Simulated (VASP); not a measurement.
# Fe3W (Pm-3m) in VASP: single point with PBEsol

Aim: the single point of Fe3W with PBEsol.

All numbers are computed with VASP 6.6.1; they aren't measurements. Logs are shortened: lines on timing, memory, paths and dates and some standing lists are left out, and cuts for length are marked.

**1. The cell of the first run**

It takes space group Pm-3m (No. 221, cubic). The conventional cell has a = 3.634 Å, b = 3.634 Å, c = 3.634 Å, α = 90.00°, β = 90.00°, γ = 90.00°. Within 3.4 Å of Fe (site symmetry 4/mmm) lie 8 Fe at 2.57 Å and 4 W at 2.57 Å. W (site symmetry m-3m) has 12 Fe at 2.57 Å within 3.4 Å.

**2. Single point, PBEsol**

Input file POSCAR:

```
Fe3W
1.0
    3.6335815567      0.0000000000      0.0000000000
    0.0000000000      3.6335815567      0.0000000000
    0.0000000000      0.0000000000      3.6335815567
Fe W
3 1
Direct
    0.0000000000      0.5000000000      0.5000000000
    0.5000000000      0.0000000000      0.5000000000
    0.5000000000      0.5000000000      0.0000000000
    0.0000000000      0.0000000000      0.0000000000
```

Input file INCAR.step1:

```
PREC = Accurate
ENCUT = 520
EDIFF = 1E-6
ISMEAR = -1
SIGMA = 0.05
LREAL = False
LASPH = True
NELM = 60
ALGO = Normal
ISIF = 2
LWAVE = False
LCHARG = True
LMAXMIX = 4
GGA = PS
NBANDS = 27
```

Input file KPOINTS.step1:

```
regular mesh
0
Gamma
  8 8 8
```

Input file INCAR.step2:

```
PREC = Accurate
ENCUT = 520
EDIFF = 1E-6
ISMEAR = -5
SIGMA = 0.05
LREAL = False
LASPH = True
NELM = 60
ALGO = Normal
ISIF = 2
LWAVE = False
LCHARG = False
LMAXMIX = 4
GGA = PS
LORBIT = 11
NBANDS = 27
NEDOS = 2001
ICHARG = 11
```

Input file KPOINTS.step2:

```
regular mesh
0
Gamma
  12 12 12
```

Potentials or basis: VASP PAW PBE potentials, release 64 (Fe, W_sv).

Command:

```sh
$ cat potpaw_PBE.64/Fe/POTCAR potpaw_PBE.64/W_sv/POTCAR > POTCAR
$ cp INCAR.step1 INCAR
$ cp KPOINTS.step1 KPOINTS
$ mpirun -np 1 vasp_std > vasp.out
$ cp INCAR.step2 INCAR
$ cp KPOINTS.step2 KPOINTS
$ mpirun -np 1 vasp_std > vasp.out
```

OUTCAR:

```text
PREC = Accurate
   ENCUT = 520
   EDIFF = 1E-6
   ISMEAR = -5
   LREAL = False
   LASPH = True
   NELM = 60
   ISIF = 2
   GGA = PS
   LORBIT = 11
   ICHARG = 11

 ion  position               nearest neighbor table
   1  0.000  0.500  0.500-   2 2.57   3 2.57   4 2.57   3 2.57   4 2.57   2 2.57   4 2.57   4 2.57
                             2 2.57   3 2.57   3 2.57   2 2.57
   2  0.500  0.000  0.500-   1 2.57   3 2.57   4 2.57   3 2.57   4 2.57   1 2.57   3 2.57   3 2.57
                             1 2.57   4 2.57   4 2.57   1 2.57
   3  0.500  0.500  0.000-   1 2.57   2 2.57   4 2.57   1 2.57   2 2.57   2 2.57   4 2.57   2 2.57
                             1 2.57   4 2.57   1 2.57   4 2.57
   4  0.000  0.000  0.000-   1 2.57   2 2.57   3 2.57   1 2.57   2 2.57   1 2.57   3 2.57   1 2.57
                             2 2.57   3 2.57   2 2.57   3 2.57

  LATTYP: Found a simple cubic cell.
 ALAT       =     3.6335815567

  Lattice vectors:

 A1 = (   3.6335815567,   0.0000000000,   0.0000000000)
 A2 = (   0.0000000000,   3.6335815567,   0.0000000000)
 A3 = (   0.0000000000,   0.0000000000,   3.6335815567)

Analysis of symmetry for initial positions (statically):
=====================================================================
 Subroutine PRICEL returns:
 Original cell was already a primitive cell.

 Routine SETGRP: Setting up the symmetry group for a
 simple cubic supercell.

 Subroutine GETGRP returns: Found 48 space group operations
 (whereof 48 operations were pure point group operations)
 out of a pool of 48 trial point group operations.

The static configuration has the point symmetry O_h .

Analysis of symmetry for dynamics (positions and initial velocities):
=====================================================================
 Subroutine PRICEL returns:
 Original cell was already a primitive cell.

 Routine SETGRP: Setting up the symmetry group for a
 simple cubic supercell.

 Subroutine GETGRP returns: Found 48 space group operations
 (whereof 48 operations were pure point group operations)
 out of a pool of 48 trial point group operations.

The dynamic configuration has the point symmetry O_h .

 Subroutine INISYM returns: Found 48 space group operations
 (whereof 48 operations are pure point group operations),
 and found     1 'primitive' translations

----------------------------------------------------------------------------------------

                                     Primitive cell

  volume of cell :      47.9739

  direct lattice vectors                    reciprocal lattice vectors
     3.633581557  0.000000000  0.000000000     0.275210556  0.000000000  0.000000000
     0.000000000  3.633581557  0.000000000     0.000000000  0.275210556  0.000000000
     0.000000000  0.000000000  3.633581557     0.000000000  0.000000000  0.275210556

  length of vectors
     3.633581557  3.633581557  3.633581557     0.275210556  0.275210556  0.275210556

  position of ions in fractional coordinates (direct lattice)
     0.000000000  0.500000000  0.500000000
     0.500000000  0.000000000  0.500000000
     0.500000000  0.500000000  0.000000000
     0.000000000  0.000000000  0.000000000

  ion indices of the primitive-cell ions
   primitive index   ion index
                 1           1
                 2           2
                 3           3
                 4           4

----------------------------------------------------------------------------------------

 KPOINTS: regular mesh

Automatic generation of k-mesh.
 Grid dimensions read from file:
 generate k-points for:   12   12   12

 Generating k-lattice:

  Cartesian coordinates                     Fractional coordinates (reciprocal lattice)
     0.022934213  0.000000000  0.000000000     0.083333333  0.000000000  0.000000000
     0.000000000  0.022934213  0.000000000     0.000000000  0.083333333  0.000000000
     0.000000000  0.000000000  0.022934213     0.000000000  0.000000000  0.083333333

  Length of vectors
     0.022934213  0.022934213  0.022934213

  Shift w.r.t. Gamma in fractional coordinates (k-lattice)
     0.000000000  0.000000000  0.000000000

 TETIRR: Found    854 inequivalent tetrahedra from    10368

 Subroutine IBZKPT returns following result:
 ===========================================

 Found     84 irreducible k-points:

 Following reciprocal coordinates:
            Coordinates               Weight
  0.000000  0.000000  0.000000      1.000000
  0.083333  0.000000  0.000000      6.000000
  0.166667  0.000000  0.000000      6.000000
  0.250000  0.000000  0.000000      6.000000
  0.333333  0.000000  0.000000      6.000000
  0.416667  0.000000  0.000000      6.000000
[... 16 lines left out ...]
  0.333333  0.333333  0.000000     12.000000
  0.416667  0.333333  0.000000     24.000000
 [... further k-points ...]
   k-points           NKPTS =     84   k-points in BZ     NKDIM =     84   number of bands    NBANDS=     27
   number of dos      NEDOS =   2001   number of ions     NIONS =      4
   total plane-waves  NPLWV =  21952
   dimension x,y,z NGX =    28 NGY =   28 NGZ =   28
   dimension x,y,z NGXF=    56 NGYF=   56 NGZF=   56
   ions per type =               3   1
   NGX,Y,Z   is equivalent  to a cutoff of  12.81, 12.81, 12.81 a.u.
   NGXF,Y,Z  is equivalent  to a cutoff of  25.62, 25.62, 25.62 a.u.
 SYSTEM =  unknown system
   PREC   = accura    normal or accurate (medium, high low for compatibility)
   ISTART =      0    job   : 0-new  1-cont  2-samecut
   ICHARG =     11    charge: 1-file 2-atom 10-const
   ISPIN  =      1    spin polarized calculation?
   LNONCOLLINEAR =      F non collinear calculations
   LSORBIT =      F    spin-orbit coupling
   LASPH  =      T    aspherical Exc in radial PAW
   ENCUT  =  520.0 eV  38.22 Ry    6.18 a.u.   6.76  6.76  6.76*2*pi/ulx,y,z
   NELM   =     60;   NELMIN=  2; NELMDL=  0     # of ELM steps
   EDIFF  = 0.1E-05   stopping-criterion for ELM
   LREAL  =      F    real-space projection
   EDIFFG = 0.1E-04   stopping-criterion for IOM
   NSW    =      0    number of steps for IOM
   IBRION =     -1    ionic relax: 0-MD 1-quasi-New 2-CG
   NFREE  =      0    steps in history (QN), initial steepest desc. (CG)
   ISIF   =      2    stress and relaxation
   ISYM   =      2    0-nonsym 1-usesym 2-fastsym
   POTIM  = 0.5000    time-step for ionic-motion
   TEBEG  =    0.0;   TEEND  =   0.0 temperature during run
   PSTRESS=    0.0 pullay stress
   NELECT =      38.0000    total number of electrons
   NUPDOWN=      -1.0000    fix difference up-down
   EMIN   =  10.00;   EMAX   =-10.00  energy-range for DOS
   EFERMI =   0.00;   METHOD = LEGACY
   ISMEAR =    -5;   SIGMA  =   0.05  broadening in eV -4-tet -1-fermi 0-gaus
   EFERMI_NEDOS =   21; number of points for ismear=-14 and -15
   IALGO  =     38    algorithm
   IMIX   =      4    mixing-type and parameters
     AMIX     =   0.40;   BMIX     =  1.00
     AMIX_MAG =   1.60;   BMIX_MAG =  1.00
  volume/ion in A,a.u.               =      11.99        80.94
  Fermi-wavevector in a.u.,A,eV,Ry     =   1.514727  2.862420 31.217190  2.294399
  Thomas-Fermi vector in A             =   2.624346
   LORBIT       =     11    0 simple, 1 ext, 2 COOP (PROOUT), +10 PAW based schemes
   GGA     = PS    functional components
   LHFCALC =     F    Hartree Fock is set to
   AEXX    =    0.0000 exact exchange contribution
   IVDW    =     0    specifies the selected vdW correction
   LEPSILON=     F    determine dielectric tensor
   LRPA    =     F    only Hartree local field effects (RPA)
 non-spin polarized calculation
 Fermi weights with tetrahedron method with Bloechl corrections
  energy-cutoff  :      520.00
  volume of cell :       47.97
 maximum number of plane-waves:      1328
 NGX is ok and might be reduce to    28

 number of electron      37.9999990 magnetization

 Free energy of the ion-electron system (eV)
  ---------------------------------------------------
  ext. energy  EPLUGINS =         0.00000000
  ---------------------------------------------------
  free energy    TOTEN  =       -40.38779006 eV

  energy without entropy =      -40.38779006  energy(sigma->0) =      -40.38779006

 E-fermi :   7.5838     XC(G=0): -13.6871

 val. band max:        7.6846722672   @ k =   0.5000   0.4167   0.4167
 cond. band min:       7.5783386306   @ k =   0.3333   0.1667   0.1667
 fundamental gap:     -0.1063336365
 Fermi energy:         7.5837562141

 k-point     1 :       0.0000    0.0000    0.0000
  band No.  band energies     occupation
      1     -66.3011      2.00000
      2     -30.4904      2.00000
      3     -30.4904      2.00000
      4     -30.4904      2.00000
      5      -1.1306      2.00000
      6       2.3169      2.00000
[... 19 lines left out ...]
     26      11.4400      0.00000
     27      11.4400      0.00000

 k-point     2 :       0.0833    0.0000    0.0000
  band No.  band energies     occupation
      1     -66.3009      2.00000
      2     -30.4947      2.00000
      3     -30.4907      2.00000
      4     -30.4907      2.00000
      5      -1.0299      2.00000
      6       2.3767      2.00000
[... 19 lines left out ...]
     26      11.4293      0.00000
     27      12.0157      0.00000

 k-point     3 :       0.1667    0.0000    0.0000
  band No.  band energies     occupation
      1     -66.3006      2.00000
      2     -30.5063      2.00000
      3     -30.4914      2.00000
      4     -30.4914      2.00000
      5      -0.7346      2.00000
      6       2.5488      2.00000
[... 594 lines left out ...]
      1     -66.2988      2.00000
      2     -30.5348      2.00000
      3     -30.5290      2.00000
      4     -30.4962      2.00000
      5       1.6216      2.00000
      6       3.4859      2.00000
[... 19 lines left out ...]
     26      10.7363      0.00000
     27      12.5923      0.00000

 k-point    24 :       0.4167    0.3333    0.0000
  band No.  band energies     occupation
      1     -66.2986      2.00000
      2     -30.5415      2.00000
      3     -30.5302      2.00000
      4     -30.4968      2.00000
      5       2.2070      2.00000
      6       3.3317      2.00000
[... 19 lines left out ...]
     26      10.3308      0.00000
     27      12.7558      0.00000

 [... further k-points ...]

------------------------ aborting loop because EDIFF is reached ----------------------------------------

  FORCE on cell =-STRESS in cart. coord.  units (eV):
  Direction    XX          YY          ZZ          XY          YZ          ZX
  --------------------------------------------------------------------------------------
  -------------------------------------------------------------------------------------
  Total       -4.9271398     -4.9271398     -4.9271398     -0.0000000     -0.0000000      0.0000000
  in kB     -164.5510780   -164.5510780   -164.5510780     -0.0000000     -0.0000000      0.0000000
  external PRESSURE =    -164.5510780 kB  Pullay stress =       0.0000000 kB

 VOLUME and BASIS-vectors are now :
 -----------------------------------------------------------------------------
  energy-cutoff  :      520.00
  volume of cell :       47.97
      direct lattice vectors                 reciprocal lattice vectors
     3.633581557  0.000000000  0.000000000     0.275210556  0.000000000  0.000000000
     0.000000000  3.633581557  0.000000000     0.000000000  0.275210556  0.000000000
     0.000000000  0.000000000  3.633581557     0.000000000  0.000000000  0.275210556

 POSITION                                       TOTAL-FORCE (eV/Angst)
 -----------------------------------------------------------------------------------
      0.00000      1.81679      1.81679         0.000000      0.000000      0.000000
      1.81679      0.00000      1.81679         0.000000      0.000000      0.000000
      1.81679      1.81679      0.00000         0.000000      0.000000      0.000000
      0.00000      0.00000      0.00000         0.000000      0.000000      0.000000
 -----------------------------------------------------------------------------------
    total drift:                                0.000000      0.000000      0.000000

  FREE ENERGIE OF THE ION-ELECTRON SYSTEM (eV)
  ---------------------------------------------------
  free  energy   TOTEN  =       -40.3877900604 eV

  energy  without entropy=      -40.3877900604  energy(sigma->0) =      -40.38779006

 total charge

# of ion       s       p       d       tot
------------------------------------------
    1        0.508   0.589   6.334   7.431
    2        0.508   0.589   6.334   7.431
    3        0.508   0.589   6.334   7.431
    4        2.444   6.324   3.291  12.059
--------------------------------------------------
tot          3.969   8.091  22.292  34.351
```

Wall time 43 s (1 thread of AMD EPYC 9R45 (Zen 5), shared host); peak memory 0.19 GiB.

Results:

```
Valence electrons inside the program's atomic spheres : Fe 7.43; W 12.06
```

Caveat: the PAW data sets were made with another functional, which shifts forces and pressure a little; spin-orbit coupling is left out, which moves the levels of the heavy elements; the run has no spin polarisation.
